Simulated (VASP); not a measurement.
# MgO (Periclase): quasiparticle gap under strain, part 2 of 4

How does the quasiparticle gap of MgO (Periclase) follow strain, and does the starting functional get the slope right? The cell is of the rock-salt type, one of the forms listed for this formula. The start is a cell from a database of measured crystal structures.

VASP 6.6.1, plane waves and PAW; the level of theory is named at each step.

So far, gap on the k-mesh (eV): step 3 (empty bands) 4.69.

The database entry behind the starting cell differs from later determinations by our own check (about 0.1 % long), so it need not match the best structure at ambient conditions.

**4. G0W0**

This step: G0W0 on PBE; plane waves and PAW (Mg_GW, O_GW) (VASP 6.6.1).

G0W0 keeps orbitals and screening fixed and shifts each of the lowest NBANDSGW levels once.

Contents of INCAR:

```
SYSTEM = MgO
PREC = Accurate
ENCUT = 440
ISMEAR = 0
SIGMA = 0.01
LREAL = .FALSE.
GGA = PE
NBANDS = 80
ALGO = EVGW0
NELMGW = 1
ENCUTGW = 150
NOMEGA = 48
PRECFOCK = Fast
NBANDSGW = 16
LWAVE = .FALSE.
LCHARG = .FALSE.
```

Contents of POSCAR:

```
MgO
1.0
    0.0000000000      2.1085000000      2.1085000000
    2.1085000000      0.0000000000      2.1085000000
    2.1085000000      2.1085000000      0.0000000000
Mg O
1 1
Direct
    0.0000000000      0.0000000000      0.0000000000
    0.5000000000      0.5000000000      0.5000000000
```

Contents of KPOINTS:

```
Automatic mesh
0
Gamma
8 8 8
0 0 0
```

Potentials, in the order of the species: Mg_GW and O_GW (PBE family, release 64).

The run is started by

```console
> mpirun -np 8 vasp_std
```

What it wrote:

```text
[banner, memory and clock lines left out]
running    8 mpi-ranks, on    1 nodes
 distrk:  each k-point on    8 cores,    1 groups
 distr:  one band on    1 cores,    8 groups

 POSCAR found type information on POSCAR MgO
 POSCAR found :  2 types and       2 ions
 [... a notice as in an earlier step ...]

|                                                                             |
|           W    W    AA    RRRRR   N    N  II  N    N   GGGG   !!!           |
|           W    W   A  A   R    R  NN   N  II  NN   N  G    G  !!!           |
|           W    W  A    A  R    R  N N  N  II  N N  N  G       !!!           |
|           W WW W  AAAAAA  RRRRR   N  N N  II  N  N N  G  GGG   !            |
|           WW  WW  A    A  R   R   N   NN  II  N   NN  G    G                |
|           W    W  A    A  R    R  N    N  II  N    N   GGGG   !!!           |
|                                                                             |
|     The default for ENCUTGWSOFT is different in this version of VASP.       |
|     please manually set ENCUTGWSOFT =150 in the INCAR file.                 |
|                                                                             |

 LDA part: xc-table for (Slater+PW92), standard interpolation
 found WAVECAR, reading the header
 POSCAR, INCAR and KPOINTS ok, starting setup
 FFT: planning ... GRIDC
 FFT: planning ... GRID_SOFT
 FFT: planning ... GRID
 reading WAVECAR
 the WAVECAR file was read successfully
 initial charge from wavefunction
 available memory per node:     32.16 GB, setting MAXMEM to     32930

 The Fermi energy was updated, please check that it is located mid-gap
 values below the HOMO (VB) or above the LUMO (CB) will cause erroneous energies
 E-fermi :   5.5035

 calculate exact exchange contribution
 the WAVEDER file was read successfully
energies w=
    0.000    0.000    0.810    0.000    1.617    0.000    2.417    0.000
    3.209    0.000    3.989    0.000    4.756    0.000    5.510    0.000
    6.249    0.000    6.975    0.000    7.688    0.000    8.389    0.000
    9.080    0.000    9.763    0.000   10.440    0.000   11.113    0.000
   11.785    0.000   12.459    0.000   13.136    0.000   13.821    0.000
   14.518    0.000   15.229    0.000   15.958    0.000   16.712    0.000
   17.494    0.000   18.311    0.000   19.169    0.000   20.078    0.000
   21.046    0.000   22.085    0.000   23.209    0.000   24.434    0.000
   25.782    0.000   27.280    0.000   28.961    0.000   30.869    0.000
   33.061    0.000   35.616    0.000   38.641    0.000   42.288    0.000
   46.778    0.000   52.450    0.000   59.843    0.000   69.878    0.000
   84.259    0.000  106.537    0.000  145.545    0.000  231.020    0.000
 responsefunction array rank=      88
 LDA part: xc-table for (Slater+PW92), standard interpolation

 min. memory requirement per mpi rank    193.2 MB, per node   1545.3 MB

 allocating   6 responsefunctions rank=    88
 shmem allocating  48 responsefunctions rank=    88
 response function shared by NCSHMEM nodes    1
 Doing            6  frequencies on each core in blocks of           48
NQ=   1    0.0000    0.0000    0.0000,
|.........|.........|.........|.........|.........|.........|.........|.........
 performed        385000 updates of chi_q(r,r)
 total number of BLAS operations         13.03 Gflops
NQ=   2    0.1250    0.0000    0.0000,
|.........|.........|.........|.........|.........|.........|.........|.........
 performed       1228000 updates of chi_q(r,r)
 total number of BLAS operations         44.24 Gflops
NQ=   3    0.2500    0.0000    0.0000,
|.........|.........|.........|.........|.........|.........|.........|.........
 performed       2071000 updates of chi_q(r,r)
 total number of BLAS operations         81.21 Gflops
NQ=   4    0.3750    0.0000    0.0000,
|.........|.........|.........|.........|.........|.........|.........|.........
 performed       2914000 updates of chi_q(r,r)
 total number of BLAS operations        118.17 Gflops
NQ=   5    0.5000    0.0000    0.0000,
|.........|.........|.........|.........|.........|.........|.........|.........
 performed       3501000 updates of chi_q(r,r)
 total number of BLAS operations        145.33 Gflops
NQ=   6    0.1250    0.1250    0.0000,
|.........|.........|.........|.........|.........|.........|.........|.........
 performed       4229000 updates of chi_q(r,r)
 total number of BLAS operations        175.55 Gflops
NQ=   7    0.2500    0.1250    0.0000,
|.........|.........|.........|.........|.........|.........|.........|.........
 performed       5595000 updates of chi_q(r,r)
 total number of BLAS operations        240.34 Gflops
NQ=   8    0.3750    0.1250    0.0000,
|.........|.........|.........|.........|.........|.........|.........|.........
 performed       6961000 updates of chi_q(r,r)
 total number of BLAS operations        306.83 Gflops
NQ=   9    0.5000    0.1250    0.0000,
|.........|.........|.........|.........|.........|.........|.........|.........
 performed       8327000 updates of chi_q(r,r)
 total number of BLAS operations        376.77 Gflops
NQ=  10   -0.3750    0.1250    0.0000,
|.........|.........|.........|.........|.........|.........|.........|.........
 performed       9693000 updates of chi_q(r,r)
 total number of BLAS operations        446.71 Gflops
NQ=  11   -0.2500    0.1250    0.0000,
|.........|.........|.........|.........|.........|.........|.........|.........
 performed      11059000 updates of chi_q(r,r)
 total number of BLAS operations        508.18 Gflops
NQ=  12   -0.1250    0.1250    0.0000,
|.........|.........|.........|.........|.........|.........|.........|.........
 performed      12081000 updates of chi_q(r,r)
 total number of BLAS operations        549.43 Gflops
NQ=  13    0.2500    0.2500    0.0000,
|.........|.........|.........|.........|.........|.........|.........|.........
 performed      12809000 updates of chi_q(r,r)
 total number of BLAS operations        583.10 Gflops
NQ=  14    0.3750    0.2500    0.0000,
|.........|.........|.........|.........|.........|.........|.........|.........
 performed      14175000 updates of chi_q(r,r)
 total number of BLAS operations        651.30 Gflops
NQ=  15    0.5000    0.2500    0.0000,
|.........|.........|.........|.........|.........|.........|.........|.........
 performed      15541000 updates of chi_q(r,r)
 total number of BLAS operations        721.24 Gflops
NQ=  16   -0.3750    0.2500    0.0000,
|.........|.........|.........|.........|.........|.........|.........|.........
 performed      16907000 updates of chi_q(r,r)
 total number of BLAS operations        789.44 Gflops
NQ=  17   -0.2500    0.2500    0.0000,
|.........|.........|.........|.........|.........|.........|.........|.........
 performed      17929000 updates of chi_q(r,r)
 total number of BLAS operations        840.52 Gflops
NQ=  18    0.3750    0.3750    0.0000,
|.........|.........|.........|.........|.........|.........|.........|.........
 performed      18657000 updates of chi_q(r,r)
 total number of BLAS operations        877.82 Gflops
NQ=  19    0.5000    0.3750    0.0000,
|.........|.........|.........|.........|.........|.........|.........|.........
 performed      20023000 updates of chi_q(r,r)
 total number of BLAS operations        944.31 Gflops
NQ=  20   -0.3750    0.3750    0.0000,
|.........|.........|.........|.........|.........|.........|.........|.........
 performed      21045000 updates of chi_q(r,r)
 total number of BLAS operations        992.83 Gflops
NQ=  21    0.5000    0.5000    0.0000,
|.........|.........|.........|.........|.........|.........|.........|.........
 performed      21573000 updates of chi_q(r,r)
 total number of BLAS operations       1019.91 Gflops
NQ=  22    0.3750    0.2500    0.1250,
|.........|.........|.........|.........|.........|.........|.........|.........
 performed      22954000 updates of chi_q(r,r)
 total number of BLAS operations       1083.74 Gflops
NQ=  23    0.5000    0.2500    0.1250,
|.........|.........|.........|.........|.........|.........|.........|.........
 performed      24576000 updates of chi_q(r,r)
 total number of BLAS operations       1164.72 Gflops
NQ=  24   -0.3750    0.2500    0.1250,
|.........|.........|.........|.........|.........|.........|.........|.........
 performed      25808000 updates of chi_q(r,r)
 total number of BLAS operations       1224.73 Gflops
NQ=  25    0.5000    0.3750    0.1250,
|.........|.........|.........|.........|.........|.........|.........|.........
 performed      27189000 updates of chi_q(r,r)
 total number of BLAS operations       1299.04 Gflops
NQ=  26   -0.3750    0.3750    0.1250,
|.........|.........|.........|.........|.........|.........|.........|.........
 performed      28811000 updates of chi_q(r,r)
 total number of BLAS operations       1380.02 Gflops
NQ=  27   -0.2500    0.3750    0.1250,
|.........|.........|.........|.........|.........|.........|.........|.........
 performed      30028000 updates of chi_q(r,r)
 total number of BLAS operations       1439.28 Gflops
NQ=  28   -0.3750    0.5000    0.1250,
|.........|.........|.........|.........|.........|.........|.........|.........
 performed      31050000 updates of chi_q(r,r)
 total number of BLAS operations       1491.66 Gflops
NQ=  29   -0.2500    0.5000    0.2500,
|.........|.........|.........|.........|.........|.........|.........|.........
 performed      31781000 updates of chi_q(r,r)
 total number of BLAS operations       1532.93 Gflops
 resolving degeneracies of screened two electron integrals

 calculate QP shifts <psi_nk| G(iteration)W_0 |psi_nk>: iteration 1
 entering main loop
```

It took 2.4 min on 8 MPI ranks of AMD EPYC 9R14 (Zen 4), shared host; peak memory 1.7 GiB; 17 min of CPU time.

OUTCAR, selected parts (step 4):

```text
The static configuration has the point symmetry O_h .

 Found     29 irreducible k-points:

   k-points           NKPTS =     29   k-points in BZ     NKDIM =    512   number of bands    NBANDS=     80

   NELECT =       8.0000    total number of electrons

 E-fermi :   5.5035

 QP shifts <psi_nk| G(iteration)W_0 |psi_nk>: iteration 1
 for sc-GW calculations column KS-energies equals QP-energies in previous step
 and V_xc(KS)=  KS-energies - (<T + V_ion + V_H > + <T+V_H+V_ion>^1  + <V_x>^1)
 k-point   1 :       0.0000    0.0000    0.0000
  band No.  KS-energies  QP-energies   sigma(KS)   V_xc(KS)     V^pw_x(r,r')   Z            occupation Imag(sigma)
      1     -14.0913     -16.2738     -21.2557     -18.1270     -29.9071       0.6976       2.0000       1.1841
      2       3.1578       1.8716     -21.3595     -19.7196     -25.1865       0.7843       2.0000       0.1038
      3       3.1578       1.8716     -21.3595     -19.7196     -25.1865       0.7843       2.0000       0.1038
      4       3.1578       1.8716     -21.3595     -19.7196     -25.1865       0.7843       2.0000       0.1038
      5       7.8492       9.0762     -10.7012     -12.1595      -7.4765       0.8414       0.0000      -0.0560
      6      18.9458      20.1836      -7.5372      -9.0288      -3.0770       0.8299       0.0000      -0.1242
      7      18.9458      20.1836      -7.5372      -9.0288      -3.0770       0.8299       0.0000      -0.1242
      8      18.9458      20.1836      -7.5372      -9.0288      -3.0770       0.8299       0.0000      -0.1242
    ...

 k-point   2 :       0.1250    0.0000    0.0000
  band No.  KS-energies  QP-energies   sigma(KS)   V_xc(KS)     V^pw_x(r,r')   Z            occupation Imag(sigma)
      1     -13.9273     -16.1055     -21.3956     -18.2696     -30.0225       0.6968       2.0000       1.1680
      2       2.2092       0.8050     -20.0245     -18.2300     -23.7380       0.7825       2.0000       0.1071
      3       3.0588       1.7513     -21.2687     -19.6004     -25.1116       0.7837       2.0000       0.1044
      4       3.0588       1.7513     -21.2687     -19.6004     -25.1116       0.7837       2.0000       0.1044
      5       8.7655      10.0735     -11.5833     -13.1537      -8.4153       0.8330       0.0000      -0.0564
      6      17.2645      18.4437      -7.8519      -9.2814      -3.3967       0.8249       0.0000      -0.1216
      7      19.2999      20.5582      -7.6542      -9.1780      -3.1345       0.8258       0.0000      -0.1319
      8      19.2999      20.5582      -7.6542      -9.1780      -3.1345       0.8258       0.0000      -0.1319
    ...

 k-point   3 :       0.2500    0.0000    0.0000
  band No.  KS-energies  QP-energies   sigma(KS)   V_xc(KS)     V^pw_x(r,r')   Z            occupation Imag(sigma)
      1     -13.5070     -15.6963     -21.7900     -18.6748     -30.3593       0.7028       2.0000       1.1328
      2       0.5085      -1.1314     -18.6257     -16.5074     -22.5122       0.7742       2.0000       0.1267
      3       2.8225       1.4732     -21.0687     -19.3409     -24.9485       0.7810       2.0000       0.1064
      4       2.8225       1.4732     -21.0687     -19.3409     -24.9485       0.7810       2.0000       0.1064
      5      10.2137      11.6107     -11.2925     -12.9754      -7.8267       0.8301       0.0000      -0.0667
      6      15.7125      17.0995      -9.3621     -11.0574      -5.0244       0.8181       0.0000      -0.1094
      7      19.7661      21.1065      -7.7481      -9.3792      -3.1681       0.8218       0.0000      -0.1397
      8      19.7661      21.1065      -7.7481      -9.3792      -3.1681       0.8218       0.0000      -0.1397
    ...

[... 7 parts as in an earlier step ...]

[... 5 further parts left out ...]
```

This step gave:

```
quasiparticle gap on the mesh                 : 7.205 eV
smallest direct quasiparticle gap on the mesh : 7.205 eV
gap of the starting orbitals on the mesh      : 4.691 eV
```

GW takes the gap from 4.691 to 7.205 eV. The value holds for 80 bands, ENCUTGW = 150 eV and this mesh, and isn't shown to be converged in them.

**5. Ground state of a strained cell, scale 0.94**

This step: PBE; plane waves and PAW (Mg_GW, O_GW) (VASP 6.6.1).

The volume is scaled by 0.94, at the same cutoff, mesh and band count, and the chain is run again.

Contents of INCAR:

```
SYSTEM = MgO
PREC = Accurate
ENCUT = 440
EDIFF = 1E-08
NELM = 100
ISMEAR = 0
SIGMA = 0.01
LREAL = .FALSE.
ALGO = Normal
GGA = PE
NBANDS = 10
LORBIT = 11
LWAVE = .TRUE.
LCHARG = .FALSE.
KPAR = 8
```

Contents of POSCAR:

```
MgO
1.0
    0.0000000000      2.0654573102      2.0654573102
    2.0654573102      0.0000000000      2.0654573102
    2.0654573102      2.0654573102      0.0000000000
Mg O
1 1
Direct
    0.0000000000      0.0000000000      0.0000000000
    0.5000000000      0.5000000000      0.5000000000
```

KPOINTS is that of step 4.

The run is started by

```console
> mpirun -np 8 vasp_std
```

What it wrote:

```text
[banner, memory and clock lines left out]
running    8 mpi-ranks, on    1 nodes
 distrk:  each k-point on    1 cores,    8 groups
 distr:  one band on    1 cores,    1 groups

 POSCAR found type information on POSCAR MgO
 POSCAR found :  2 types and       2 ions
 [... a notice as in an earlier step ...]

 LDA part: xc-table for (Slater+PW92), standard interpolation
 POSCAR, INCAR and KPOINTS ok, starting setup
 FFT: planning ... GRIDC
 FFT: planning ... GRID_SOFT
 FFT: planning ... GRID
 WAVECAR not read
 entering main loop
       N       E                     dE             d eps       ncg     rms          rms(c)
DAV:   1     0.324407846779E+02    0.32441E+02   -0.51894E+03   652   0.703E+02
DAV:   2    -0.121569770000E+02   -0.44598E+02   -0.40929E+02   632   0.216E+02
DAV:   3    -0.134242698808E+02   -0.12673E+01   -0.12646E+01   774   0.336E+01
DAV:   4    -0.134321172225E+02   -0.78473E-02   -0.78464E-02   704   0.258E+00
DAV:   5    -0.134321981207E+02   -0.80898E-04   -0.80897E-04   774   0.196E-01    0.719E+00
DAV:   6    -0.118809285436E+02    0.15513E+01   -0.85547E+00   802   0.280E+01    0.223E+00
DAV:   7    -0.118645101476E+02    0.16418E-01   -0.40675E-02   656   0.271E+00    0.135E+00
DAV:   8    -0.118574945484E+02    0.70156E-02   -0.24907E-02   618   0.277E+00    0.153E-01
DAV:   9    -0.118574664016E+02    0.28147E-04   -0.17231E-03   832   0.496E-01    0.646E-02
DAV:  10    -0.118575116218E+02   -0.45220E-04   -0.31547E-04   668   0.203E-01    0.587E-03
DAV:  11    -0.118575114599E+02    0.16198E-06   -0.30003E-06   694   0.193E-02    0.306E-03
DAV:  12    -0.118575112095E+02    0.25032E-06   -0.20431E-07   672   0.424E-03    0.149E-03
DAV:  13    -0.118575111388E+02    0.70731E-07   -0.17844E-07   796   0.477E-03    0.669E-05
DAV:  14    -0.118575111191E+02    0.19705E-07   -0.72439E-10   378   0.339E-04    0.217E-05
DAV:  15    -0.118575111158E+02    0.32612E-08   -0.15184E-10   372   0.197E-04
   1 F= -.11857511E+02 E0= -.11857511E+02  d E =-.149323E-70
 writing wavefunctions
```

It took 2 s on 8 MPI ranks; peak memory 0.76 GiB.

OUTCAR, selected parts (step 5):

```text
   ENCUT  =  440.0 eV  32.34 Ry    5.69 a.u.   5.00  5.00  5.00*2*pi/ulx,y,z

   NELECT =       8.0000    total number of electrons

 E-fermi :   3.7661

 k-point     1 :       0.0000    0.0000    0.0000
  band No.  band energies     occupation
      1     -13.9384      2.00000
      2       3.6425      2.00000
      3       3.6425      2.00000
      4       3.6425      2.00000
      5       8.9525      0.00000
      6      19.7747      0.00000
      7      19.7747      0.00000
      8      19.7747      0.00000
      9      23.8470      0.00000
    ...

  Total        1.2081129      1.2081129      1.2081129     -0.0000000      0.0000000     -0.0000000
  in kB      109.8346682    109.8346682    109.8346682     -0.0000000      0.0000000     -0.0000000
  external PRESSURE =     109.8346682 kB  Pullay stress =       0.0000000 kB

 POSITION                                       TOTAL-FORCE (eV/Angst)
 -----------------------------------------------------------------------------------
      0.00000      0.00000      0.00000         0.000000      0.000000      0.000000
      2.06546      2.06546      2.06546        -0.000000     -0.000000     -0.000000
 -----------------------------------------------------------------------------------
    total drift:                                0.000000      0.000000      0.000000

  FREE ENERGIE OF THE ION-ELECTRON SYSTEM (eV)
  ---------------------------------------------------
  free  energy   TOTEN  =       -11.8575111158 eV

  energy  without entropy=      -11.8575111158  energy(sigma->0) =      -11.85751112

[... 4 parts as in an earlier step ...]

[... 12 further parts left out ...]
```

This step gave:

* free energy (TOTEN): -11.86 eV
* Fermi energy: 3.766 eV
* pressure: 10.98 GPa
* gap on the k-mesh: 5.310 eV
* least direct gap on the k-mesh: 5.310 eV

The run ends at a pressure of 10.98 GPa.

**6. Empty bands, scale 0.94**

The empty bands are made again, for the run that follows.

Contents of INCAR:

```
SYSTEM = MgO
PREC = Accurate
ENCUT = 440
ISMEAR = 0
SIGMA = 0.01
LREAL = .FALSE.
GGA = PE
NBANDS = 80
ALGO = Exact
NELM = 1
LWAVE = .TRUE.
LCHARG = .FALSE.
LOPTICS = .TRUE.
NEDOS = 1000
CSHIFT = 0.1
```

POSCAR is that of step 5.

KPOINTS is that of step 5.

The run is started by

```console
> mpirun -np 8 vasp_std
```

What it wrote:

```text
[... set-up lines as in an earlier step ...]
 entering main loop
       N       E                     dE             d eps       ncg     rms          rms(c)
DIA:   1    -0.118575111143E+02   -0.11858E+02    0.00000E+00     0   0.000E+00
   1 F= -.11857511E+02 E0= -.11857511E+02  d E =-.454090E-17
 writing wavefunctions
 optical routines
 imaginary and real dielectric function
 recalculating local potential from charge density
 direction            1
 direction            2
 direction            3
```

Wall time 3.2 s (8 MPI ranks); peak memory 0.73 GiB; 19 s of CPU time.

From OUTCAR (step 6):

```text
  Total        1.2080389      1.2080389      1.2080389     -0.0000000      0.0000000     -0.0000000
  in kB      109.8279376    109.8279376    109.8279376     -0.0000000      0.0000000     -0.0000000
  external PRESSURE =     109.8279376 kB  Pullay stress =       0.0000000 kB

 POSITION                                       TOTAL-FORCE (eV/Angst)
 -----------------------------------------------------------------------------------
      0.00000      0.00000      0.00000         0.000000     -0.000000     -0.000000
      2.06546      2.06546      2.06546        -0.000000      0.000000      0.000000
 -----------------------------------------------------------------------------------
    total drift:                                0.000000      0.000000      0.000000

  FREE ENERGIE OF THE ION-ELECTRON SYSTEM (eV)
  ---------------------------------------------------
  free  energy   TOTEN  =       -11.8575111143 eV

  energy  without entropy=      -11.8575111143  energy(sigma->0) =      -11.85751111

[... 2 parts as in an earlier step ...]

[... 1 further part left out ...]
[key lines of the parts left out:]
E-fermi :   3.6970
```

(Part 2 of 4 ends here.)

[Lines on the potential files, build, host, timing and source positions are cut from VASP's logs without a mark.]

[Logs are printed without paths, hosts, clocks, repeated set-up lines and the standing remarks that a program may print on its own settings, such as how far it seeks lower states.]

[Hosts, paths, dates, database ids (printed as entryN), source tags and the programs' standing remarks are cut or masked in the printed files.]

[Pressures printed for these runs are not shown converged in the cutoff: they can be off by several GPa and have the wrong sign.]

[In band tables of VASP the shares of atoms and orbitals are scaled to a sum of 1 inside the atoms' spheres.]
